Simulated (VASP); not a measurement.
Input of a VASP 6.6.1 run:

The input INCAR:

```
SYSTEM = Zr7Ir8
ALGO = Fast
EDIFF = 1E-7
ENCUT = 520
GGA = PE
ISIF = 2
ISMEAR = -1
LASPH = .TRUE.
LCHARG = .FALSE.
LREAL = Auto
LWAVE = .FALSE.
NBANDS = 91
NELM = 60
PREC = Accurate
SIGMA = 0.1
```

KPOINTS

```
k-points
0
G
  2 2 2
  0 0 0
```

The input POSCAR:

```
Zr7Ir8
1.0
    6.6917140000      0.0000000000      0.0000000000
    0.0000000000      6.6917140000      0.0000000000
    0.0000000000      0.0000000000      6.6917140000
Zr Ir
7 8
Direct
    0.2285254570      0.2324527020      0.2616728689
    0.2355813473      0.2554421782      0.7628360985
    0.2669481989      0.7567600767      0.7466669974
    0.7408820819      0.2571505596      0.2488171192
    0.7802667598      0.2528778128      0.7482349066
    0.4872956316      0.7472460718      0.2513357564
    0.7685903791      0.7488846654      0.7494990073
    0.0055027755     -0.0219437053     -0.0223274635
   -0.0455286941     -0.0897424785      0.3681717419
   -0.0082936898      0.5711910282      0.1247143856
    0.0152917474      0.5190561043      0.5205625943
    0.4814238923      0.0567712547     -0.0049012854
    0.5364912487      0.0114770297      0.5447008046
    0.5271833196      0.4922850857     -0.0503479378
    0.4736577206      0.4437332498      0.5097749246
```

Potentials or basis: VASP PAW PBE potentials, release 64 (Zr_sv, Ir).

Run with:

```bash
$ cat potpaw_PBE.64/Zr_sv/POTCAR potpaw_PBE.64/Ir/POTCAR > POTCAR
$ mpirun -np 1 vasp_std > vasp.out
```

(1) What does it give for the pressure?

(2) What does it give for the band gap on the k mesh?

(3) What does it give for the largest force?

Answers

(1) -6.4 GPa.

(2) none (metal or under the smearing width).

(3) 0.033 eV/Å.

Caveat: the k mesh is coarse (spacing up to 0.47 Å⁻¹), so the values aren't converged.

The PBE single point behind this (15 atoms in its input) took 18 min (wall time) on one MPI rank of Intel Xeon 6975P-C (Granite Rapids). The host was shared with other jobs, which can slow a run.
